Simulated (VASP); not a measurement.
# Si in VASP: further runs

The runs below take Si through single point, with r2SCAN.

Everything below comes from runs of VASP 6.6.1. Logs are shortened: lines on timing, memory, paths and dates and some standing lists are left out, and cuts for length are marked.

### Step 1. The cell of the first run

Symmetry: Fd-3m, No. 227, cubic system. The conventional cell has a = 5.444 Å, b = 5.444 Å, c = 5.444 Å, α = 90.00°, β = 90.00°, γ = 90.00°. Si (site symmetry -43m) has 4 Si at 2.36 Å within 3.1 Å.

### Step 2. Single point, r2SCAN

Input file POSCAR:

```
Si
1.0
    2.7220733657      2.7220733657      0.0000000000
   -2.7220733657      2.7220733657      0.0000000000
    0.0000000000      2.7220733657      2.7220733657
Si
2
Direct
    0.2500000000      0.7500000000      0.5000000000
    0.0000000000      0.0000000000      0.0000000000
```

Input file INCAR.step1:

```
SYSTEM = Si
ALGO = Normal
EDIFF = 1E-4
ENCUT = 520
GGA = PE
ISMEAR = 0
LASPH = .TRUE.
LCHARG = .FALSE.
LREAL = .FALSE.
LWAVE = .TRUE.
NBANDS = 11
NELM = 80
PREC = Accurate
SIGMA = 0.01
```

Input file INCAR.step2:

```
SYSTEM = Si
ALGO = Normal
EDIFF = 1E-6
ENCUT = 520
ISIF = 2
ISMEAR = 0
ISTART = 1
LASPH = .TRUE.
LCHARG = .FALSE.
LMIXTAU = .TRUE.
LREAL = .FALSE.
LWAVE = .FALSE.
METAGGA = R2SCAN
NBANDS = 11
NELM = 80
PREC = Accurate
SIGMA = 0.01
```

Input file KPOINTS:

```
k-points
0
G
  8 8 8
  0 0 0
```

Potentials or basis: VASP PAW PBE potentials, release 64 (Si).

Run with:

```bash
$ cat potpaw_PBE.64/Si/POTCAR > POTCAR
$ cp INCAR.step1 INCAR
$ mpirun -np 1 vasp_std > vasp.out
$ cp INCAR.step2 INCAR
$ mpirun -np 1 vasp_std > vasp.out
```

OUTCAR:

```text
SYSTEM = Si
   EDIFF = 1E-6
   ENCUT = 520
   ISIF = 2
   ISMEAR = 0
   ISTART = 1
   LASPH = .TRUE.
   LREAL = .FALSE.
   METAGGA = R2SCAN
   NELM = 80
   PREC = Accurate

 ion  position               nearest neighbor table
   1  0.250  0.750  0.500-   2 2.36   2 2.36   2 2.36   2 2.36
   2  0.000  0.000  0.000-   1 2.36   1 2.36   1 2.36   1 2.36

  LATTYP: Found a face centered cubic cell.
 ALAT       =     5.4441467314

  Lattice vectors:

 A1 = (   0.0000000000,   2.7220733657,   2.7220733657)
 A2 = (   2.7220733657,   0.0000000000,   2.7220733657)
 A3 = (   2.7220733657,   2.7220733657,   0.0000000000)

Analysis of symmetry for initial positions (statically):
=====================================================================
 Subroutine PRICEL returns:
 Original cell was already a primitive cell.

 Routine SETGRP: Setting up the symmetry group for a
 face centered cubic supercell.

 Subroutine GETGRP returns: Found 48 space group operations
 (whereof 24 operations were pure point group operations)
 out of a pool of 48 trial point group operations.

The static configuration has the point symmetry T_d .
 The point group associated with its full space group is O_h .

Analysis of symmetry for dynamics (positions and initial velocities):
=====================================================================
 Subroutine PRICEL returns:
 Original cell was already a primitive cell.

 Routine SETGRP: Setting up the symmetry group for a
 face centered cubic supercell.

 Subroutine GETGRP returns: Found 48 space group operations
 (whereof 24 operations were pure point group operations)
 out of a pool of 48 trial point group operations.

The dynamic configuration has the point symmetry T_d .
 The point group associated with its full space group is O_h .

 Subroutine INISYM returns: Found 48 space group operations
 (whereof 24 operations are pure point group operations),
 and found     1 'primitive' translations

----------------------------------------------------------------------------------------

                                     Primitive cell

  volume of cell :      40.3394

  direct lattice vectors                    reciprocal lattice vectors
     2.722073366  2.722073366  0.000000000     0.183683514  0.183683514 -0.183683514
    -2.722073366  2.722073366  0.000000000    -0.183683514  0.183683514 -0.183683514
     0.000000000  2.722073366  2.722073366     0.000000000  0.000000000  0.367367027

  length of vectors
     3.849593072  3.849593072  3.849593072     0.318149178  0.318149178  0.367367027

  position of ions in fractional coordinates (direct lattice)
     0.250000000  0.750000000  0.500000000
     0.000000000  0.000000000  0.000000000

  ion indices of the primitive-cell ions
   primitive index   ion index
                 1           1
                 2           2

----------------------------------------------------------------------------------------

 KPOINTS: k-points

Automatic generation of k-mesh.
 Grid dimensions read from file:
 generate k-points for:    8    8    8

 Generating k-lattice:

  Cartesian coordinates                     Fractional coordinates (reciprocal lattice)
     0.022960439  0.022960439 -0.022960439     0.125000000  0.000000000  0.000000000
    -0.022960439  0.022960439 -0.022960439     0.000000000  0.125000000  0.000000000
     0.000000000  0.000000000  0.045920878     0.000000000  0.000000000  0.125000000

  Length of vectors
     0.039768647  0.039768647  0.045920878

  Shift w.r.t. Gamma in fractional coordinates (k-lattice)
     0.000000000  0.000000000  0.000000000

 Subroutine IBZKPT returns following result:
 ===========================================

 Found     29 irreducible k-points:

 Following reciprocal coordinates:
            Coordinates               Weight
  0.000000  0.000000  0.000000      1.000000
  0.125000  0.000000  0.000000      8.000000
  0.250000  0.000000  0.000000      8.000000
  0.375000  0.000000  0.000000      8.000000
  0.500000  0.000000  0.000000      4.000000
  0.125000  0.125000  0.000000     12.000000
[... 16 lines left out ...]
  0.375000  0.250000  0.125000     48.000000
  0.500000  0.250000  0.125000     24.000000
 [... further k-points ...]
   k-points           NKPTS =     29   k-points in BZ     NKDIM =     29   number of bands    NBANDS=     11
   number of dos      NEDOS =    301   number of ions     NIONS =      2
   total plane-waves  NPLWV =  27000
   dimension x,y,z NGX =    30 NGY =   30 NGZ =   30
   dimension x,y,z NGXF=    60 NGYF=   60 NGZF=   60
   ions per type =               2
   NGX,Y,Z   is equivalent  to a cutoff of  12.96, 12.96, 12.96 a.u.
   NGXF,Y,Z  is equivalent  to a cutoff of  25.91, 25.91, 25.91 a.u.
 SYSTEM =  Si
   PREC   = accura    normal or accurate (medium, high low for compatibility)
   ISTART =      1    job   : 0-new  1-cont  2-samecut
   ICHARG =      0    charge: 1-file 2-atom 10-const
   ISPIN  =      1    spin polarized calculation?
   LNONCOLLINEAR =      F non collinear calculations
   LSORBIT =      F    spin-orbit coupling
   LASPH  =      T    aspherical Exc in radial PAW
   ENCUT  =  520.0 eV  38.22 Ry    6.18 a.u.   7.16  7.16  7.16*2*pi/ulx,y,z
   NELM   =     80;   NELMIN=  2; NELMDL=  0     # of ELM steps
   EDIFF  = 0.1E-05   stopping-criterion for ELM
   LREAL  =      F    real-space projection
   EDIFFG = 0.1E-04   stopping-criterion for IOM
   NSW    =      0    number of steps for IOM
   IBRION =     -1    ionic relax: 0-MD 1-quasi-New 2-CG
   NFREE  =      0    steps in history (QN), initial steepest desc. (CG)
   ISIF   =      2    stress and relaxation
   ISYM   =      2    0-nonsym 1-usesym 2-fastsym
   POTIM  = 0.5000    time-step for ionic-motion
   TEBEG  =    0.0;   TEEND  =   0.0 temperature during run
   PSTRESS=    0.0 pullay stress
   NELECT =       8.0000    total number of electrons
   NUPDOWN=      -1.0000    fix difference up-down
   EMIN   =  10.00;   EMAX   =-10.00  energy-range for DOS
   EFERMI =   0.00;   METHOD = LEGACY
   ISMEAR =     0;   SIGMA  =   0.01  broadening in eV -4-tet -1-fermi 0-gaus
   EFERMI_NEDOS =   21; number of points for ismear=-14 and -15
   IALGO  =     38    algorithm
   IMIX   =      4    mixing-type and parameters
     AMIX     =   0.40;   BMIX     =  1.00
     AMIX_MAG =   1.60;   BMIX_MAG =  1.00
  volume/ion in A,a.u.               =      20.17       136.11
  Fermi-wavevector in a.u.,A,eV,Ry     =   0.954688  1.804100 12.400758  0.911430
  Thomas-Fermi vector in A             =   2.083458
   LORBIT       =      0    0 simple, 1 ext, 2 COOP (PROOUT), +10 PAW based schemes
   METAGGA = R2SCAN    functional components
   LHFCALC =     F    Hartree Fock is set to
   AEXX    =    0.0000 exact exchange contribution
   IVDW    =     0    specifies the selected vdW correction
   LEPSILON=     F    determine dielectric tensor
   LRPA    =     F    only Hartree local field effects (RPA)
 non-spin polarized calculation
 Gauss-broadening in eV      SIGMA  =   0.01
  energy-cutoff  :      520.00
  volume of cell :       40.34
 maximum number of plane-waves:      1106
 NGX is ok and might be reduce to    30
   NGX = 15   NGY = 15   NGZ = 15

 number of electron       8.0000001 magnetization

 Free energy of the ion-electron system (eV)
  ---------------------------------------------------
  ext. energy  EPLUGINS =         0.00000000
  ---------------------------------------------------
  free energy    TOTEN  =       -17.54714342 eV

  energy without entropy =      -17.54714342  energy(sigma->0) =      -17.54714342

 E-fermi :   5.7300     XC(G=0):  -9.8248

 val. band max:        5.6636473687   @ k =   0.0000   0.0000   0.0000
 cond. band min:       6.4892586514   @ k =  -0.3750   0.3750   0.0000
 fundamental gap:      0.8256112827
 Fermi energy:         5.7300090330

 k-point     1 :       0.0000    0.0000    0.0000
  band No.  band energies     occupation
      1      -6.8098      2.00000
      2       5.6636      2.00000
      3       5.6636      2.00000
      4       5.6636      2.00000
      5       8.4185      0.00000
      6       8.4185      0.00000
      7       8.4185      0.00000
      8       9.5615      0.00000
      9      13.7862      0.00000
     10      13.7862      0.00000
     11      14.3318      0.00000

 k-point     2 :       0.1250    0.0000    0.0000
  band No.  band energies     occupation
      1      -6.5963      2.00000
      2       4.0306      2.00000
      3       5.3607      2.00000
      4       5.3607      2.00000
      5       8.4460      0.00000
      6       8.8650      0.00000
      7       8.8650      0.00000
      8      10.8747      0.00000
      9      13.3107      0.00000
     10      13.3107      0.00000
     11      15.1196      0.00000

 k-point     3 :       0.2500    0.0000    0.0000
  band No.  band energies     occupation
      1      -5.9736      2.00000
      2       1.6073      2.00000
      3       4.8637      2.00000
      4       4.8637      2.00000
      5       8.0067      0.00000
      6       9.4165      0.00000
      7       9.4165      0.00000
      8      13.1573      0.00000
      9      13.2881      0.00000
     10      13.2881      0.00000
     11      15.3417      0.00000
[... 267 lines left out ...]
 k-point    23 :       0.3750    0.2500    0.1250
  band No.  band energies     occupation
      1      -4.4909      2.00000
      2      -0.3955      2.00000
      3       2.2278      2.00000
      4       3.6509      2.00000
      5       8.8212      0.00000
      6       9.5283      0.00000
      7      11.0714      0.00000
      8      12.0014      0.00000
      9      15.2563      0.00000
     10      16.0303      0.00000
     11      18.3970      0.00000

 k-point    24 :       0.5000    0.2500    0.1250
  band No.  band energies     occupation
      1      -3.8110      2.00000
      2      -1.3823      2.00000
      3       2.0964      2.00000
      4       3.4103      2.00000
      5       9.0408      0.00000
      6       9.0756      0.00000
      7      11.9817      0.00000
      8      13.2536      0.00000
      9      13.5724      0.00000
     10      16.8936      0.00000
     11      18.0911      0.00000

 [... further k-points ...]

------------------------ aborting loop because EDIFF is reached ----------------------------------------

  FORCE on cell =-STRESS in cart. coord.  units (eV):
  Direction    XX          YY          ZZ          XY          YZ          ZX
  --------------------------------------------------------------------------------------
  -------------------------------------------------------------------------------------
  Total       -0.0567914     -0.0567914     -0.0567914      0.0000000      0.0000000      0.0000000
  in kB       -2.2556078     -2.2556078     -2.2556078      0.0000000      0.0000000      0.0000000
  external PRESSURE =      -2.2556078 kB  Pullay stress =       0.0000000 kB

 VOLUME and BASIS-vectors are now :
 -----------------------------------------------------------------------------
  energy-cutoff  :      520.00
  volume of cell :       40.34
      direct lattice vectors                 reciprocal lattice vectors
     2.722073366  2.722073366  0.000000000     0.183683514  0.183683514 -0.183683514
    -2.722073366  2.722073366  0.000000000    -0.183683514  0.183683514 -0.183683514
     0.000000000  2.722073366  2.722073366     0.000000000  0.000000000  0.367367027

 POSITION                                       TOTAL-FORCE (eV/Angst)
 -----------------------------------------------------------------------------------
     -1.36104      4.08311      1.36104        -0.000000     -0.000000      0.000000
      0.00000      0.00000      0.00000         0.000000      0.000000      0.000000
 -----------------------------------------------------------------------------------
    total drift:                               -0.000000      0.000000     -0.000000

  FREE ENERGIE OF THE ION-ELECTRON SYSTEM (eV)
  ---------------------------------------------------
  free  energy   TOTEN  =       -17.5471434181 eV

  energy  without entropy=      -17.5471434181  energy(sigma->0) =      -17.54714342
```

It took 47 s on 1 thread of Intel Xeon 6975P-C, shared host; peak memory 0.16 GiB.

Results:

| Item | Value |
| --- | --- |
| Free energy | -17.5471 eV |
| Pressure | -0.2 GPa |
| Band gap on the k mesh | 0.83 eV, indirect (least direct gap 2.75 eV) |

Levels at points of the mesh, in eV from the valence-band top:
```
           k point  band 1  band 2  band 3  band 4  band 5  band 6  band 7  band 8  band 9
(0.00, 0.00, 0.00)  -12.47    0.00    0.00    0.00    2.75    2.75    2.75    3.90    8.12
(0.50, 0.00, 0.00)  -10.04   -7.23   -1.27   -1.27    1.86    3.59    3.59    8.33   11.14
(0.50, 0.50, 0.00)   -8.13   -8.13   -2.99   -2.99    0.93    0.93   10.81   10.81   11.60
```

Caveat: the PAW data sets were made with another functional, which shifts forces and pressure a little. r2SCAN opens gaps a little over a GGA but as a rule still falls short of measured ones.

### Step 3. Single point, r2SCAN (in-plane strain -0.02)

Input file POSCAR:

```
Si
1.0
    2.6676318983      2.6676318983      0.0000000000
   -2.6676318983      2.6676318983      0.0000000000
    0.0000000000      2.6676318983      2.7547382460
Si
2
Direct
    0.2500000000      0.7500000000      0.5000000000
    0.0000000000      0.0000000000      0.0000000000
```

Input file INCAR.step1:

```
ALGO = Normal
EDIFF = 1E-4
ENCUT = 520
GGA = PE
ISMEAR = 0
LASPH = True
LCHARG = False
LREAL = False
LWAVE = True
NBANDS = 11
NELM = 60
PREC = Accurate
SIGMA = 0.01
```

Input file INCAR.step2:

```
ALGO = Normal
EDIFF = 1E-7
ENCUT = 520
ISIF = 2
ISMEAR = 0
ISTART = 1
LASPH = True
LCHARG = False
LMIXTAU = True
LREAL = False
LWAVE = False
METAGGA = R2SCAN
NBANDS = 11
NELM = 60
PREC = Accurate
SIGMA = 0.01
```

Input file KPOINTS:

```
k-points
0
Gamma
  8 8 8
```

Potentials or basis: VASP PAW PBE potentials, release 64 (Si).

Run with:

```bash
$ cat potpaw_PBE.64/Si/POTCAR > POTCAR
$ cp INCAR.step1 INCAR
$ mpirun -np 1 vasp_std > vasp.out
$ cp INCAR.step2 INCAR
$ mpirun -np 1 vasp_std > vasp.out
```

Wall time 82 s (1 thread of Intel Xeon 6975P-C, shared host); peak memory 0.17 GiB.

Results (log left out):

| Item | Value |
| --- | --- |
| Free energy | -17.5293 eV |
| Pressure | 2.7 GPa |
| Band gap on the k mesh | 0.59 eV, indirect (least direct gap 2.64 eV) |

Stress tensor (GPa, compression positive):
```
3.87 0.00 0.00
0.00 3.87 0.00
0.00 0.00 0.23
```

Levels at points of the mesh, in eV from the valence-band top:
```csv
k point,band 2,band 3,band 4,band 5,band 6,band 7
"(0.00, 0.00, 0.00)",-0.25,0.00,0.00,2.64,2.64,2.77
"(0.50, 0.00, 0.00)",-7.46,-1.55,-1.21,1.83,3.42,3.62
"(0.50, 0.50, 0.00)",-8.25,-3.24,-3.24,0.70,0.70,10.75
"(0.00, 0.00, 0.50)",-8.45,-2.98,-2.98,0.98,0.98,11.03
```

Caveat: the cell differs from its parent crystal (in-plane strain -0.02); the PAW data sets were made with another functional, which shifts forces and pressure a little. A k mesh can miss the band edges.

(Part 1 of 2 ends here.)
